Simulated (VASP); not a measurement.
# BaMgF4 (Cmc2_1) in VASP: single point with r2SCAN

Aim: the single point of BaMgF4 with r2SCAN.

All numbers are computed with VASP 6.6.1; they aren't measurements. Logs are shortened: lines on timing, memory, paths and dates and some standing lists are left out, and cuts for length are marked.

**1. The cell of the first run**

The structure is orthorhombic, space group Cmc2_1 (No. 36). The conventional cell has a = 4.159 Å, b = 14.625 Å, c = 5.865 Å, α = 90.00°, β = 90.00°, γ = 90.00°. Ba (site symmetry m) has 11 F at 2.62 to 3.34 Å and 2 Mg at 3.55 Å within 3.6 Å. Mg (site symmetry m) has 6 F at 1.94 to 2.08 Å within 2.6 Å. Within 3.0 Å of F (site symmetry m) lie 1 Mg at 1.98 Å and 6 F at 2.59 to 2.92 Å and 3 Ba at 2.65 to 2.70 Å. F (site symmetry m) has 1 Mg at 1.94 Å and 3 Ba at 2.62 to 3.04 Å and 8 F at 2.74 to 3.23 Å within 3.3 Å. Within 2.6 Å of F (site symmetry m) lie 2 Mg at 1.95 to 2.03 Å and 1 F at 2.59 Å. F (site symmetry m) has 2 Mg at 2.08 Å and 8 F at 2.82 to 2.92 Å and 1 Ba at 2.86 Å within 3.0 Å.

**2. Single point, r2SCAN**

Contents of POSCAR:

```
BaMgF4
1.0
    2.0794066000      7.3124435200      0.0000000000
    2.0794066000     -7.3124435200      0.0000000000
    0.0000000000      0.0000000000     -5.8645207000
Ba Mg F
2 2 8
Direct
    0.8516600000      0.1483400000      0.4658000000
    0.1483400000      0.8516600000      0.9658000000
    0.4144700000      0.5855300000      0.0000000000
    0.5855300000      0.4144700000      0.5000000000
    0.3045000000      0.6955000000      0.1955000000
    0.6955000000      0.3045000000      0.6955000000
    0.3347000000      0.6653000000      0.7350000000
    0.6653000000      0.3347000000      0.2350000000
    0.4755000000      0.5245000000      0.3108000000
    0.5245000000      0.4755000000      0.8108000000
    0.9211000000      0.0789000000      0.0092000000
    0.0789000000      0.9211000000      0.5092000000
```

Contents of INCAR.step1:

```
SYSTEM = BaMgF4
ALGO     = Normal         ! electronic algorithm
EDIFF    = 1E-4           ! SCF threshold, eV
ENCUT    = 520            ! plane-wave cutoff, eV
GGA      = PE             ! functional
ISMEAR   = -1             ! smearing method
LASPH    = .TRUE.         ! aspherical terms in the spheres
LCHARG   = .FALSE.        ! write CHGCAR
LREAL    = .FALSE.        ! projectors in reciprocal space
LWAVE    = .TRUE.         ! write WAVECAR
NBANDS   = 52             ! bands
NELM     = 80             ! most SCF steps
PREC     = Accurate       ! precision mode
SIGMA    = 0.1            ! smearing width, eV
```

Contents of INCAR.step2:

```
SYSTEM = BaMgF4
ALGO     = Normal         ! electronic algorithm
EDIFF    = 1E-6           ! SCF threshold, eV
ENCUT    = 520            ! plane-wave cutoff, eV
ISIF     = 2              ! what is computed and relaxed
ISMEAR   = -1             ! smearing method
ISTART   = 1            
LASPH    = .TRUE.         ! aspherical terms in the spheres
LCHARG   = .FALSE.        ! write CHGCAR
LMIXTAU  = .TRUE.       
LREAL    = .FALSE.        ! projectors in reciprocal space
LWAVE    = .FALSE.        ! write WAVECAR
METAGGA  = R2SCAN         ! meta-GGA
NBANDS   = 52             ! bands
NELM     = 80             ! most SCF steps
PREC     = Accurate       ! precision mode
SIGMA    = 0.1            ! smearing width, eV
```

Contents of KPOINTS:

```
k-points
0
G
  6 6 5
  0 0 0
```

Potentials or basis: VASP PAW PBE potentials, release 64 (Ba_sv, Mg, F).

Command:

```sh
cat potpaw_PBE.64/Ba_sv/POTCAR potpaw_PBE.64/Mg/POTCAR potpaw_PBE.64/F/POTCAR > POTCAR
cp INCAR.step1 INCAR
mpirun -np 1 vasp_std > vasp.out
cp INCAR.step2 INCAR
mpirun -np 1 vasp_std > vasp.out
```

OUTCAR:

```text
SYSTEM = BaMgF4
   EDIFF = 1E-6
   ENCUT = 520
   ISIF = 2
   ISMEAR = -1
   ISTART = 1
   LASPH = .TRUE.
   LREAL = .FALSE.
   METAGGA = R2SCAN
   NELM = 80
   PREC = Accurate

 ion  position               nearest neighbor table
   1  0.852  0.148  0.466-   7 2.62   7 2.62   6 2.65   5 2.70   5 2.70  11 2.86   9 2.90   9 2.90
                             8 3.04   3 3.55   3 3.55   3 3.87   3 3.87   4 3.90   4 4.01   4 4.01
   2  0.148  0.852  0.966-   8 2.62   8 2.62   5 2.65   6 2.70   6 2.70  12 2.86  10 2.90  10 2.90
                             7 3.04   4 3.55   4 3.55   4 3.87   4 3.87   3 3.90   3 4.01   3 4.01
   3  0.414  0.586  0.000-   7 1.94  10 1.95   5 1.98   9 2.03  11 2.08  11 2.08   1 3.55   1 3.55
                             1 3.87   1 3.87   2 3.90   2 4.01   2 4.01
   4  0.586  0.414  0.500-   8 1.94   9 1.95   6 1.98  10 2.03  12 2.08  12 2.08   2 3.55   2 3.55
                             2 3.87   2 3.87   1 3.90   1 4.01   1 4.01
   5  0.304  0.696  0.196-   3 1.98   2 2.65   1 2.70   1 2.70
   6  0.696  0.304  0.696-   4 1.98   1 2.65   2 2.70   2 2.70
   7  0.335  0.665  0.735-   3 1.94   1 2.62   1 2.62   2 3.04
   8  0.665  0.335  0.235-   4 1.94   2 2.62   2 2.62   1 3.04
   9  0.475  0.525  0.311-   4 1.95   3 2.03   1 2.90   1 2.90
  10  0.525  0.475  0.811-   3 1.95   4 2.03   2 2.90   2 2.90
  11  0.921  0.079  0.009-   3 2.08   3 2.08   1 2.86
  12  0.079  0.921  0.509-   4 2.08   4 2.08   2 2.86

  LATTYP: Found a base centered orthorhombic cell.
 ALAT       =     4.1588132000
 B/A-ratio  =     3.5166010919
 C/A-ratio  =     1.4101428504

  Lattice vectors:

 A1 = (   2.0794066000,   7.3124435200,   0.0000000000)
 A2 = (   2.0794066000,  -7.3124435200,   0.0000000000)
 A3 = (   0.0000000000,   0.0000000000,  -5.8645207000)

Analysis of symmetry for initial positions (statically):
=====================================================================
 Subroutine PRICEL returns:
 Original cell was already a primitive cell.

 Routine SETGRP: Setting up the symmetry group for a
 base centered orthorhombic supercell.

 Subroutine GETGRP returns: Found  4 space group operations
 (whereof  2 operations were pure point group operations)
 out of a pool of  8 trial point group operations.

The static configuration has the point symmetry C_1h.
 The point group associated with its full space group is C_2v.

Analysis of symmetry for dynamics (positions and initial velocities):
=====================================================================
 Subroutine PRICEL returns:
 Original cell was already a primitive cell.

 Routine SETGRP: Setting up the symmetry group for a
 base centered orthorhombic supercell.

 Subroutine GETGRP returns: Found  4 space group operations
 (whereof  2 operations were pure point group operations)
 out of a pool of  8 trial point group operations.

The dynamic configuration has the point symmetry C_1h.
 The point group associated with its full space group is C_2v.

 Subroutine INISYM returns: Found  4 space group operations
 (whereof  2 operations are pure point group operations),
 and found     1 'primitive' translations

----------------------------------------------------------------------------------------

                                     Primitive cell

  volume of cell :     178.3464

  direct lattice vectors                    reciprocal lattice vectors
     2.079406600  7.312443520  0.000000000     0.240453214  0.068376597  0.000000000
     2.079406600 -7.312443520  0.000000000     0.240453214 -0.068376597  0.000000000
     0.000000000  0.000000000 -5.864520700     0.000000000  0.000000000 -0.170516919

  length of vectors
     7.602352402  7.602352402  5.864520700     0.249986214  0.249986214  0.170516919

  position of ions in fractional coordinates (direct lattice)
     0.851660000  0.148340000  0.465800000
     0.148340000  0.851660000  0.965800000
     0.414470000  0.585530000  0.000000000
     0.585530000  0.414470000  0.500000000
     0.304500000  0.695500000  0.195500000
     0.695500000  0.304500000  0.695500000
     0.334700000  0.665300000  0.735000000
     0.665300000  0.334700000  0.235000000
     0.475500000  0.524500000  0.310800000
     0.524500000  0.475500000  0.810800000
     0.921100000  0.078900000  0.009200000
     0.078900000  0.921100000  0.509200000

  ion indices of the primitive-cell ions
   primitive index   ion index
                 1           1
                 2           2
                 3           3
                 4           4
                 5           5
                 6           6
                 7           7
                 8           8
                 9           9
                10          10
                11          11
                12          12

----------------------------------------------------------------------------------------

 KPOINTS: k-points

Automatic generation of k-mesh.
 Grid dimensions read from file:
 generate k-points for:    6    6    5

 Generating k-lattice:

  Cartesian coordinates                     Fractional coordinates (reciprocal lattice)
     0.040075536  0.011396099  0.000000000     0.166666667  0.000000000  0.000000000
     0.040075536 -0.011396099  0.000000000     0.000000000  0.166666667  0.000000000
     0.000000000  0.000000000 -0.034103384     0.000000000  0.000000000  0.200000000

  Length of vectors
     0.041664369  0.041664369  0.034103384

  Shift w.r.t. Gamma in fractional coordinates (k-lattice)
     0.000000000  0.000000000  0.000000000

 Subroutine IBZKPT returns following result:
 ===========================================

 Found     39 irreducible k-points:

 Following reciprocal coordinates:
            Coordinates               Weight
  0.000000  0.000000  0.000000      1.000000
  0.166667 -0.000000  0.000000      4.000000
  0.333333 -0.000000  0.000000      4.000000
  0.500000  0.000000  0.000000      2.000000
  0.166667  0.166667  0.000000      2.000000
  0.333333  0.166667  0.000000      4.000000
[... 16 lines left out ...]
  0.333333  0.333333  0.200000      4.000000
  0.500000  0.333333  0.200000      8.000000
 [... further k-points ...]
   k-points           NKPTS =     39   k-points in BZ     NKDIM =     39   number of bands    NBANDS=     52
   number of dos      NEDOS =    301   number of ions     NIONS =     12
   total plane-waves  NPLWV = 172800
   dimension x,y,z NGX =    60 NGY =   60 NGZ =   48
   dimension x,y,z NGXF=   120 NGYF=  120 NGZF=   96
   ions per type =               2   2   8
   NGX,Y,Z   is equivalent  to a cutoff of  13.12, 13.12, 13.61 a.u.
   NGXF,Y,Z  is equivalent  to a cutoff of  26.24, 26.24, 27.21 a.u.
 SYSTEM =  BaMgF4
   PREC   = accura    normal or accurate (medium, high low for compatibility)
   ISTART =      1    job   : 0-new  1-cont  2-samecut
   ICHARG =      0    charge: 1-file 2-atom 10-const
   ISPIN  =      1    spin polarized calculation?
   LNONCOLLINEAR =      F non collinear calculations
   LSORBIT =      F    spin-orbit coupling
   LASPH  =      T    aspherical Exc in radial PAW
   ENCUT  =  520.0 eV  38.22 Ry    6.18 a.u.  14.14 14.14 10.90*2*pi/ulx,y,z
   NELM   =     80;   NELMIN=  2; NELMDL=  0     # of ELM steps
   EDIFF  = 0.1E-05   stopping-criterion for ELM
   LREAL  =      F    real-space projection
   EDIFFG = 0.1E-04   stopping-criterion for IOM
   NSW    =      0    number of steps for IOM
   IBRION =     -1    ionic relax: 0-MD 1-quasi-New 2-CG
   NFREE  =      0    steps in history (QN), initial steepest desc. (CG)
   ISIF   =      2    stress and relaxation
   ISYM   =      2    0-nonsym 1-usesym 2-fastsym
   POTIM  = 0.5000    time-step for ionic-motion
   TEBEG  =    0.0;   TEEND  =   0.0 temperature during run
   PSTRESS=    0.0 pullay stress
   NELECT =      80.0000    total number of electrons
   NUPDOWN=      -1.0000    fix difference up-down
   EMIN   =  10.00;   EMAX   =-10.00  energy-range for DOS
   EFERMI =   0.00;   METHOD = LEGACY
   ISMEAR =    -1;   SIGMA  =   0.10  broadening in eV -4-tet -1-fermi 0-gaus
   EFERMI_NEDOS =   21; number of points for ismear=-14 and -15
   IALGO  =     38    algorithm
   IMIX   =      4    mixing-type and parameters
     AMIX     =   0.40;   BMIX     =  1.00
     AMIX_MAG =   1.60;   BMIX_MAG =  1.00
  volume/ion in A,a.u.               =      14.86       100.30
  Fermi-wavevector in a.u.,A,eV,Ry     =   1.253189  2.368184 21.367724  1.570483
  Thomas-Fermi vector in A             =   2.387054
   LORBIT       =      0    0 simple, 1 ext, 2 COOP (PROOUT), +10 PAW based schemes
   METAGGA = R2SCAN    functional components
   LHFCALC =     F    Hartree Fock is set to
   AEXX    =    0.0000 exact exchange contribution
   IVDW    =     0    specifies the selected vdW correction
   LEPSILON=     F    determine dielectric tensor
   LRPA    =     F    only Hartree local field effects (RPA)
 non-spin polarized calculation
  energy-cutoff  :      520.00
  volume of cell :      178.35
 maximum number of plane-waves:      4838
 NGX is ok and might be reduce to    60
   NGX = 29   NGY = 29   NGZ = 21

 number of electron      79.9999973 magnetization

 Free energy of the ion-electron system (eV)
  ---------------------------------------------------
  ext. energy  EPLUGINS =         0.00000000
  ---------------------------------------------------
  free energy    TOTEN  =      -134.04416855 eV

  energy without entropy =     -134.04416855  energy(sigma->0) =     -134.04416855

 E-fermi :   0.2461     XC(G=0):  -9.8469

 val. band max:       -2.1447209827   @ k =   0.3333   0.1667   0.0000
 cond. band min:       5.6318641808   @ k =   0.0000   0.0000   0.0000
 fundamental gap:      7.7765851635
 Fermi energy:         0.2461480194

 k-point     1 :       0.0000    0.0000    0.0000
  band No.  band energies     occupation
      1     -25.8922      2.00000
      2     -25.7506      2.00000
      3     -23.2758      2.00000
      4     -23.1137      2.00000
      5     -22.7944      2.00000
      6     -22.7149      2.00000
[... 44 lines left out ...]
     51       9.9768      0.00000
     52      10.0438      0.00000

 k-point     2 :       0.1667   -0.0000    0.0000
  band No.  band energies     occupation
      1     -25.8490      2.00000
      2     -25.7251      2.00000
      3     -23.2745      2.00000
      4     -23.1137      2.00000
      5     -22.8009      2.00000
      6     -22.7298      2.00000
[... 44 lines left out ...]
     51       9.7995      0.00000
     52      10.3937      0.00000
[... 1153 lines left out ...]
     51       9.8272      0.00000
     52       9.9954      0.00000

 k-point    24 :       0.5000    0.3333    0.2000
  band No.  band energies     occupation
      1     -25.8255      2.00000
      2     -25.7431      2.00000
      3     -23.2876      2.00000
      4     -23.1258      2.00000
      5     -22.8034      2.00000
      6     -22.7884      2.00000
[... 44 lines left out ...]
     51       9.7487      0.00000
     52       9.8424      0.00000

 [... further k-points ...]
[... 5 lines left out ...]
  --------------------------------------------------------------------------------------
  -------------------------------------------------------------------------------------
  Total       -1.7257936     -1.7727248     -1.8934774      0.0000000      0.0000000      0.0000000
  in kB      -15.5036862    -15.9252938    -17.0100753      0.0000000      0.0000000      0.0000000
  external PRESSURE =     -16.1463518 kB  Pullay stress =       0.0000000 kB

 VOLUME and BASIS-vectors are now :
 -----------------------------------------------------------------------------
  energy-cutoff  :      520.00
  volume of cell :      178.35
      direct lattice vectors                 reciprocal lattice vectors
     2.079406600  7.312443520  0.000000000     0.240453214  0.068376597  0.000000000
     2.079406600 -7.312443520  0.000000000     0.240453214 -0.068376597  0.000000000
     0.000000000  0.000000000 -5.864520700     0.000000000  0.000000000 -0.170516919

 POSITION                                       TOTAL-FORCE (eV/Angst)
 -----------------------------------------------------------------------------------
      2.07941      5.14299     -2.73169         0.000000      0.064380      0.113511
      2.07941     -5.14299     -5.66395         0.000000     -0.064380      0.113511
      2.07941     -1.25087      0.00000         0.000000      0.028713     -0.071988
      2.07941      1.25087     -2.93226         0.000000     -0.028713     -0.071988
      2.07941     -2.85917     -1.14651         0.000000      0.086820      0.035521
      2.07941      2.85917     -4.07877         0.000000     -0.086820      0.035521
      2.07941     -2.41749     -4.31042         0.000000      0.008147     -0.120373
      2.07941      2.41749     -1.37816         0.000000     -0.008147     -0.120373
      2.07941     -0.35831     -1.82269         0.000000     -0.020326      0.052266
      2.07941      0.35831     -4.75495         0.000000      0.020326      0.052266
      2.07941      6.15854     -0.05395         0.000000     -0.013314     -0.008936
      2.07941     -6.15854     -2.98621         0.000000      0.013314     -0.008936
 -----------------------------------------------------------------------------------
    total drift:                               -0.000000      0.000000      0.003452

  FREE ENERGIE OF THE ION-ELECTRON SYSTEM (eV)
  ---------------------------------------------------
  free  energy   TOTEN  =      -134.0441685519 eV

  energy  without entropy=     -134.0441685516  energy(sigma->0) =     -134.04416855
```

Run time: 70 min. Hardware: 1 thread of AMD EPYC 7R13, shared host; peak memory 0.65 GiB.

Results:

- Free energy: -134.0442 eV
- Pressure: -1.6 GPa
- Largest force: 0.130 eV/Å
- Band gap on the k mesh: 7.78 eV (least direct gap 7.84 eV)

Forces on the atoms (eV/Å):
```
Ba   0.000  0.064  0.114
Ba   0.000 -0.064  0.114
Mg   0.000  0.029 -0.072
Mg   0.000 -0.029 -0.072
F    0.000  0.087  0.036
F    0.000 -0.087  0.036
F    0.000  0.008 -0.120
F    0.000 -0.008 -0.120
F    0.000 -0.020  0.052
F    0.000  0.020  0.052
F    0.000 -0.013 -0.009
F    0.000  0.013 -0.009
```

Caveat: the PAW data sets were made with another functional, which shifts forces and pressure a little; spin-orbit coupling is left out, which moves the levels of the heavy elements.
